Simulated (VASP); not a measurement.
A run of VASP 6.6.1 is set up as follows.

The input INCAR:

```
ALGO = Normal
EDIFF = 1E-7
ENCUT = 520
GGA = CA
ISIF = 2
ISMEAR = -1
ISPIN = 2
LASPH = True
LCHARG = False
LMAXMIX = 6
LORBIT = 11
LREAL = False
LWAVE = False
MAGMOM = 0.6 2
NBANDS = 27
NELM = 120
PREC = Accurate
SIGMA = 0.05
```

Contents of KPOINTS:

```
k-points
0
Gamma
  6 6 6
```

The input POSCAR:

```
TmIr
1.0
    3.3530000000      0.0000000000      0.0000000000
    0.0000000000      3.3530000000      0.0000000000
    0.0000000000      0.0000000000      3.3530000000
Ir Tm
1 1
Direct
    0.0000000000      0.0000000000      0.0000000000
    0.5000000000      0.5000000000      0.5000000000
```

Contents of KPOINTS_OPT:

```
path GXMGRX,MR
10
line-mode
reciprocal
 0.0000000000  0.0000000000  0.0000000000  G
 0.0000000000  0.5000000000  0.0000000000  X

 0.0000000000  0.5000000000  0.0000000000  X
 0.5000000000  0.5000000000  0.0000000000  M

 0.5000000000  0.5000000000  0.0000000000  M
 0.0000000000  0.0000000000  0.0000000000  G

 0.0000000000  0.0000000000  0.0000000000  G
 0.5000000000  0.5000000000  0.5000000000  R

 0.5000000000  0.5000000000  0.5000000000  R
 0.0000000000  0.5000000000  0.0000000000  X

 0.5000000000  0.5000000000  0.0000000000  M
 0.5000000000  0.5000000000  0.5000000000  R
```

Potentials or basis: VASP PAW PBE potentials, release 64 (Ir, Tm).

Launch:

```bash
$ cat potpaw_PBE.64/Ir/POTCAR potpaw_PBE.64/Tm/POTCAR > POTCAR
$ mpirun -np 1 vasp_std > vasp.out
```

(1) Predict the site moments.

(2) Estimate the net moment.

Results:

(1) Ir +0.02; Tm +1.44 μB.

(2) 1.45 μB per cell.

Caveat: the magnetic or orbital state may not be the lowest.

The LDA band structure behind this (2 atoms in its input) took 3.3 min (wall time) on one MPI rank of Intel Xeon Platinum 8488C (Sapphire Rapids). The host was shared with other jobs, which can slow a run.
